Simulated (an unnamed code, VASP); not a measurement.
**TiS2: VASP beside the unnamed code**

Aim: how closely do two programs agree when they are given the same cell, functional and k mesh? The cell is taken from a series of VASP runs on this material, whose earlier steps may have relaxed, scaled or displaced it; both programs get it as it stands.

Calculated with the unnamed code; plane waves, with VASP 6.6.1 beside it; band structure at HSE06.

## (1) Starting point

Symmetry: P-3m1, No. 164, trigonal system. The conventional cell has a = 3.412 Å, b = 3.412 Å, c = 5.695 Å, α = 90.00°, β = 90.00°, γ = 120.00°. Nearest to Ti lie 6 S at 2.42 Å. Nearest to S lie 3 Ti at 2.42 Å. Farther neighbours and most contacts between anions are not listed.

## (2) the unnamed code: band structure, HSE06

The unnamed code runs on its default PAW (the set named soft_2) files.

Levels along a path test the potential and the projectors away from the mesh points.

input.yaml reads:

```yaml
crystal:
  lattice:
    - [3.41200014, 0.0, 0.0]
    - [-1.70600007, 2.954878799, 0.0]
    - [0.0, 0.0, 5.695]
  atoms:
    - { symbol: Ti, position: [0.0, 0.0, 0.0] }
    - { symbol: S, position: [0.333333333, 0.666666667, 0.2482062138] }
    - { symbol: S, position: [0.666666667, 0.333333333, 0.7517937862] }
hamiltonian:
  xc: { exchange: pbe, correlation: pbe, exx: { coeff: 0.25, omega: 0.2 } }
  pseudopotentials: { kind: paw }
kpoints:
  mp_grid: { grid: [6, 6, 4] }
  band_path:
    path:
      - [0.0, 0.0, 0.0]
      - [0.42857, 0.0, 0.0]
      - [0.40476, 0.19048, 0.0]
      - [0.19048, 0.19048, 0.0]
      - [0.0, 0.0, 0.07143]
      - [0.0, 0.0, 0.5]
      - [0.42857, 0.0, 0.5]
      - [0.5, 0.0, 0.5]
      - [0.38095, 0.2381, 0.5]
      - [0.19048, 0.19048, 0.5]
      - [0.5, 0.0, 0.35714]
      - [0.33333, 0.33333, 0.0]
      - [0.33333, 0.33333, 0.5]
    npoints: 1
scf:
  occupations: { method: gaussian, width: 0.02 }
  n_extra_bands: 7
output:
  forces: true
  stress: true
  eigenvalues: true
  write_density: true
  write_potential: true
  elf: true
  volumetric_format: npy
```

On the command line:

```sh
$ dft run input.yaml --threads 4 --pin off --max-ram 9216MiB --backend cpu --events-out ev --progress --plain --runs-dir out
```

Numbers of over 12 decimals in the logs are rounded to 6 here.

The log of the run:

```text
Warning: output.stress: scf.convergence.dr2_threshold = 1e-7 eV (the SCF's general default) is looser than the 3e-10 eV advised for a printed stress (1e-10 eV for each atom of the cell: 3). What an SCF threshold leaves in a stress goes as its square root, and in the free energy as the threshold itself, and one threshold admits the most on a small cell: [figures from the program's tests cut] Set scf.convergence.dr2_threshold to 3e-10 eV or tighter. The threshold is an SCF's pass mark: one that does not reach it within its budget of iterations ends unconverged, or closes short of it on a stop that the run arms, and scf.convergence.dr2_threshold's page says what that costs each kind of run
Warning: output.stress: scf.exx.energy_threshold = 1e-6 eV is looser than the 3e-8 eV advised for a stress under a hybrid functional (1e-8 eV for each atom of the cell: 3). Every SCF of the exchange loop can meet its threshold on dr2 while the loop round them stops early: no threshold on dr2 bounds what that leaves in the stress. Set scf.exx.energy_threshold to 3e-8 eV or tighter. The threshold is the loop's pass mark: a loop that does not reach it within its budget of cycles ends unconverged, and scf.exx.energy_threshold's page has the law
scf.n_extra_bands = 7 over 12 filled bands (N_el = 24.0): the run solves 19 bands
Engine: dft, aarch64-unknown-linux-gnu
Pseudopotentials: kind: paw
Pseudopotential: Ti, paw, valence charge 12, recommended cutoff 420 eV (normal), Ti.paw
Pseudopotential: S, paw, valence charge 6, recommended cutoff 420 eV (normal), S.paw
Functional definition: unnamed
  parameter a_1 = 0.25
  parameter omega_1 = 0.2/angstrom
  exchange = pbe_x + (-a_1)*pbe_x_sr(omega_1) + a_1*exact_x_sr(omega_1)
  correlation = pbe_c
Crystal: 3 atoms, lattice volume = 57.417 Å³
Basis set: ecut = 420 eV, 1123 PW (Γ), exchange–correlation on 48×48×80 points (8 copies of the dense FFT grid, shifted against one another)
Bands: 19, of which v1, the nominal top of the filled ones, is band 12 counted from 1 (11 counted from 0)
Symmetry: 12 space group operations
Space group: P-3m1 (ITA 164), of the structure as read, at distance tolerance 3.9e-5 Å
k-points: 24 of 144
Non-local potential: Ti, projectors of the file, l = 0: 3, l = 1: 2, l = 2: 3, l = 3: 1
Non-local potential: S, projectors of the file, l = 0: 2, l = 1: 2, l = 2: 2
PAW form: soft (Blöchl's): semilocal exchange-correlation on the pseudo side does not see the compensation charge
PAW frozen core: Ti, regenerated for the run's functional, and the local potential with it (the file was generated under x = pbe(κ = 0.804, μ = 0.219515), c = pbe(β = 0.066725))
PAW frozen core: S, regenerated for the run's functional, and the local potential with it (the file was generated under x = pbe(κ = 0.804, μ = 0.219515), c = pbe(β = 0.066725))
PAW one-centre angular grid: Ti, 590 points (default); XC on 64 Gauss nodes
PAW one-centre angular grid: S, 110 points (default); XC on 64 Gauss nodes
Initial density: superposition of atomic densities (neutral atoms: chi_scale 0, normalization atom), corrected by the library's trained network
Initial wavefunctions: pseudopotential atomic-orbital guess
Functional: x = pbe(κ = 0.804, μ = 0.219515), c = pbe(β = 0.066725), warm-up for x = pbe(κ = 0.804, μ = 0.219515) + 0.25 (exact − pbe) at short range (hse, ω = 0.2 Å⁻¹), c = pbe(β = 0.066725)
SCF iter   1: F=—  HF=-4307.641318 eV  |F-HF|=—  |Δ(HF+E_count)|=         —  Δρ=4.05e-3  dr2=1.56e-2  ethr=1.77e-3  ⟨swp⟩=10.4  Hψ=2055  notcnv=0
preconditioner: auto → none  [insulator: Δε(μ)=0.060 eV  Ē_g=8.962 eV  σ=0.020 eV  W_gap=0.68  n_scr=10 (ndim 8)  ℏωp=19.6 eV  f_vac=0.009  D(μ)=1.15/eV (n_scr^D=2)]
SCF iter   2: F=—  HF=-4307.640038 eV  |F-HF|=—  |Δ(HF+E_count)|=   1.28e-3  Δρ=1.77e-3  dr2=3.08e-3  ethr=6.49e-5  ⟨swp⟩=4.0  Hψ=1024  notcnv=0  defer=29
iter 3 solved again at ethr=3.86e-8 eV; its pass at ethr=1.28e-5 eV (dr2=9.27e-6 eV) is discarded
SCF iter   3: F=—  HF=-4307.640019 eV  |F-HF|=—  |Δ(HF+E_count)|=   1.90e-5  Δρ=1.34e-4  dr2=8.79e-6  ethr=3.86e-8  ⟨swp⟩=4.4  Hψ=2281  notcnv=0  defer=6
SCF iter   4: F=—  HF=-4307.640026 eV  |F-HF|=—  |Δ(HF+E_count)|=   6.99e-6  Δρ=4.31e-5  dr2=2.16e-6  ethr=3.66e-8  ⟨swp⟩=3.2  Hψ=896  notcnv=0  defer=4
SCF iter   5: F=—  HF=-4307.640026 eV  |F-HF|=—  |Δ(HF+E_count)|=   3.99e-7  Δρ=1.77e-5  dr2=4.38e-7  ethr=8.99e-9  ⟨swp⟩=3.1  Hψ=895  notcnv=0  defer=4
SCF iter   6: F=—  HF=-4307.640026 eV  |F-HF|=—  |Δ(HF+E_count)|=   2.48e-8  Δρ=4.03e-6  dr2=1.44e-8  ethr=1.82e-9  ⟨swp⟩=3.0  Hψ=797  notcnv=0  defer=3
SCF iter   7: F=-4307.640026 eV  HF=-4307.640026 eV  |F-HF|=4.16e-10  |Δ(HF+E_count)|=   8.00e-9  Δρ=9.86e-7  dr2=8.65e-10  ethr=6.01e-11  ⟨swp⟩=3.9  Hψ=940  notcnv=0  defer=2
SCF 1 converged in 7 iterations: F = -4307.640026 eV  dr2 = 8.65e-10
  greatest PAW one-centre occupation: 0.999 electrons in one spin orbital (limit 2), on the Ti atom at site 0 (counted from 0), in its partial waves of l = 0
Initial density: handed on by an earlier stage of this run
Initial wavefunctions: those handed on with the density
Functional: x = pbe(κ = 0.804, μ = 0.219515) + 0.25 (exact − pbe) at short range (hse, ω = 0.2 Å⁻¹), c = pbe(β = 0.066725)
[...]
preconditioner: auto → none  [insulator: Δε(μ)=1.017 eV  Ē_g=10.884 eV  σ=0.020 eV  W_gap=1.00  n_scr=10 (ndim 8)  ℏωp=19.6 eV  f_vac=0.009  D(μ)=0.00/eV (n_scr^D=0)]
[...]
SCF 2 converged in 9 iterations: F = -4308.329116 eV  dr2 = 1.79e-8
  Residual-converged pass: ⟨swp⟩=3.0  Hψ=871  notcnv=0  max |occ|·‖R‖ = 6.0e-6 eV (tolerance 6.7e-6 eV)  dr2=1.83e-8  dr2_onsite=1.69e-9  max |Δocc| = 2.1e-108
hybrid outer 1: dexx = +2.982e-2 eV, tail = 3.17e-2 eV
Exchange kernel: α = 0.2500, screened, ω = 0.2000 Å⁻¹, Wigner–Seitz truncation, v(0) = 1128.8233 eV·Å³, q-mesh 6×6×4, nearest image of the exchange supercell L = 20.47 Å, pair-density grid 18×18×27, without the augmentation charges, whose exchange is taken in its separable form by FFT convolution over the k-point mesh (sized by the pseudopotential files, 20×20×40 at the most), smooth part of the exact exchange by density-matrix convolution
Frozen-core exchange: fock
[...]
preconditioner: auto → none  [insulator: Δε(μ)=0.471 eV  Ē_g=10.407 eV  σ=0.020 eV  W_gap=1.00  n_scr=10 (ndim 8)  ℏωp=19.6 eV  f_vac=0.009  D(μ)=0.00/eV (n_scr^D=0)]
[...]
SCF iter   4: F=-4308.367941 eV  HF=-4308.367942 eV  |F-HF|=1.36e-6  |Δ(HF+E_count)|=   5.39e-5  Δρ=5.13e-5  dr2=4.35e-6  ethr=8.38e-8  ⟨swp⟩=3.4  Hψ=1025  notcnv=0
SCF 3 stopped early in 4 iterations: F = -4308.367941 eV  dr2 = 4.35e-6
  Residual-converged pass: ⟨swp⟩=4.0  Hψ=1170  notcnv=0  max |occ|·‖R‖ = 6.4e-6 eV (tolerance 6.7e-6 eV)  dr2=4.36e-6  dr2_onsite=2.53e-7  max |Δocc| = 4.3e-104
hybrid outer 2: dexx = +3.855e-4 eV, tail = 4.53e-5 eV, Δε = 1.43e-1 eV (about 6.06e-3 eV left of the loop's levels), ΔF = 3.27e-1 eV/Å (tail 6.18e-2)
Exchange kernel: α = 0.2500, screened, ω = 0.2000 Å⁻¹, Wigner–Seitz truncation, v(0) = 1128.8233 eV·Å³, q-mesh 6×6×4, nearest image of the exchange supercell L = 20.47 Å, pair-density grid 18×18×27, without the augmentation charges, whose exchange is taken in its separable form by FFT convolution over the k-point mesh (sized by the pseudopotential files, 20×20×40 at the most), smooth part of the exact exchange by density-matrix convolution
Frozen-core exchange: fock
SCF iter   1: F=—  HF=-4308.367954 eV  |F-HF|=—  |Δ(HF+E_count)|=         —  Δρ=7.68e-5  dr2=4.34e-6  ethr=2.07e-7  ⟨swp⟩=5.2  Hψ=1164  notcnv=0
preconditioner: auto → none  [insulator: Δε(μ)=0.602 eV  Ē_g=10.494 eV  σ=0.020 eV  W_gap=1.00  n_scr=10 (ndim 8)  ℏωp=19.6 eV  f_vac=0.009  D(μ)=0.00/eV (n_scr^D=0)]
SCF iter   2: F=—  HF=-4308.367953 eV  |F-HF|=—  |Δ(HF+E_count)|=   9.51e-7  Δρ=7.43e-6  dr2=1.07e-7  ethr=1.73e-8  ⟨swp⟩=2.0  Hψ=744  notcnv=0
SCF iter   3: F=—  HF=-4308.367953 eV  |F-HF|=—  |Δ(HF+E_count)|=   4.61e-7  Δρ=5.91e-6  dr2=1.44e-8  ethr=7.03e-11  ⟨swp⟩=4.5  Hψ=1476  notcnv=0  defer=1
SCF iter   4: F=—  HF=-4308.367953 eV  |F-HF|=—  |Δ(HF+E_count)|=   2.90e-9  Δρ=1.31e-6  dr2=5.17e-9  ethr=3.91e-11  ⟨swp⟩=3.0  Hψ=888  notcnv=0
SCF iter   5: F=—  HF=-4308.367953 eV  |F-HF|=—  |Δ(HF+E_count)|=   2.17e-8  Δρ=1.64e-6  dr2=1.16e-9  ethr=3.42e-12  ⟨swp⟩=4.4  Hψ=1185  notcnv=0  defer=5
SCF iter   6: F=—  HF=-4308.367953 eV  |F-HF|=—  |Δ(HF+E_count)|=  2.40e-10  Δρ=3.31e-7  dr2=3.70e-10  ethr=3.42e-12  ⟨swp⟩=2.5  Hψ=766  notcnv=0  defer=2
SCF iter   7: F=—  HF=-4308.367953 eV  |F-HF|=—  |Δ(HF+E_count)|=  2.64e-11  Δρ=6.12e-8  dr2=2.84e-10  ethr=1.00e-12  ⟨swp⟩=3.0  Hψ=798  notcnv=0
Mixer restart at iter 7: flushing history
SCF iter   8: F=-4308.367953 eV  HF=-4308.367953 eV  |F-HF|=6.91e-11  |Δ(HF+E_count)|=   1.29e-9  Δρ=4.78e-7  dr2=1.13e-10  ethr=1.00e-12  ⟨swp⟩=3.0  Hψ=915  notcnv=0
SCF 4 converged in 8 iterations: F = -4308.367953 eV  dr2 = 1.13e-10
  Residual-converged pass: ⟨swp⟩=3.1  Hψ=891  notcnv=0  max |occ|·‖R‖ = 2.6e-7 eV (tolerance 2.7e-7 eV)  dr2=1.14e-10  dr2_onsite=1.23e-11  max |Δocc| = 8.3e-109
hybrid outer 3: dexx = +6.196e-7 eV, tail = 4.22e-8 eV, Δε = 3.03e-3 eV (about 5.91e-5 eV left of the loop's levels), ΔF = 2.82e-3 eV/Å (tail 7.90e-4)
NSCF: frozen V_eff on 13 k-points
hybrid SCF converged: 3 outer / 21 inner (+7 warm-up), last move |dexx| = 6.20e-7 eV, tail = 4.22e-8 eV
Stability not checked: this state was not tested for a lower state beside it, because the functional holds exact exchange (a hybrid, or Hartree-Fock), whose exchange loop this test does not read (fock_operator; see scf.lower_state_search)
Free energy (F): -4308.367953 eV
Frozen-core exchange: fock
Harris-Foulkes:  -4308.367953 eV  (|F-HF|=6.91e-11)
Internal energy: -4308.367953 eV  (E = F + TS)
E sigma→0 (E₀):  -4308.367953 eV
Fermi energy:    7.782171 eV
--- Per-component energies (eV) ---
  E_band       = -264.081815
  E_kinetic    = 484.317303
  E_local      = -1564.589004  (includes V_loc(G=0)·N_el)
  E_nonlocal   = 59.370648
  E_hartree    = 635.915500
  E_xc         = -235.312515
  E_vxc        = -239.060272  (∫ρ·V_xc dr)
  E_exx        = -62.468931  (= α·E_x^exact, valence–valence)
  E_paw        = -2241.165929  (= ΣΔE_a)
  E_vpaw       = -151.013457  (= ΣTr[D̂ρ^β])
  E_aug_tail   = 0.000132  (compensation charges beyond the density's cutoff)
  E_ewald      = -1384.076368
  E_core_change = -0.358789  (= ΣΔE_core)
  E_smearing   = -0.000000  (= −TS)
  E_closure    = -0.000000  (closes the sum)
  Σ components = -4308.367953   (vs F -4308.367953, Δ=0.00e0)
--- Forces (eV/Å), atoms counted from 1 ---
  atom   1  Ti     0.00000000    -0.00000000     0.00000000
  atom   2  S     -0.00000000    -0.00000000    -0.37699682
  atom   3  S      0.00000000     0.00000000     0.37699682
  max |Σ_I F_I| component: 5.55e-17 eV/Å
--- Stress (GPa, compression-positive) ---
       -0.610082       0.000000      -0.000000
        0.000000      -0.610082       0.000000
       -0.000000       0.000000      -0.409767
  P = ⅓ Tr σ = -0.5433 GPa (-5.433 kbar)
--- Band table (eV; the first three rows and the last of 24) ---
  k-point 0: bands = [... 8 lower, 4.1176, 7.3537, 7.4805, 7.4805, 8.6495, 8.6495, 9.2510, 11.7293, ... 3 higher]
  k-point 1: bands = [... 8 lower, 4.1402, 6.1405, 7.3875, 7.3875, 8.6425, 8.6425, 9.6741, 11.8890, ... 3 higher]
  k-point 2: bands = [... 8 lower, 4.1635, 4.7389, 7.2983, 7.2983, 8.6340, 8.6340, 9.8800, 12.0522, ... 3 higher]
  k-point 23: bands = [... 8 lower, 3.0170, 3.9787, 4.8459, 4.8459, 9.5393, 9.8858, 9.8858, 11.8529, ... 3 higher]
```

Elapsed: 57 s, on 4 threads of Arm Neoverse V1, shared host; peak memory 1.4 GiB; 3.6 min of CPU time.

(Part 1 of 2 ends here.)

[Lines on the potential files, build, host, timing and source positions are cut from VASP's logs without a mark.]

[Logs are printed without paths, hosts, clocks, repeated set-up lines and the standing remarks that a program may print on its own settings, such as how far it seeks lower states.]

[Hosts, paths, dates, database ids (printed as entryN), source tags and the programs' standing remarks are cut or masked in the printed files.]
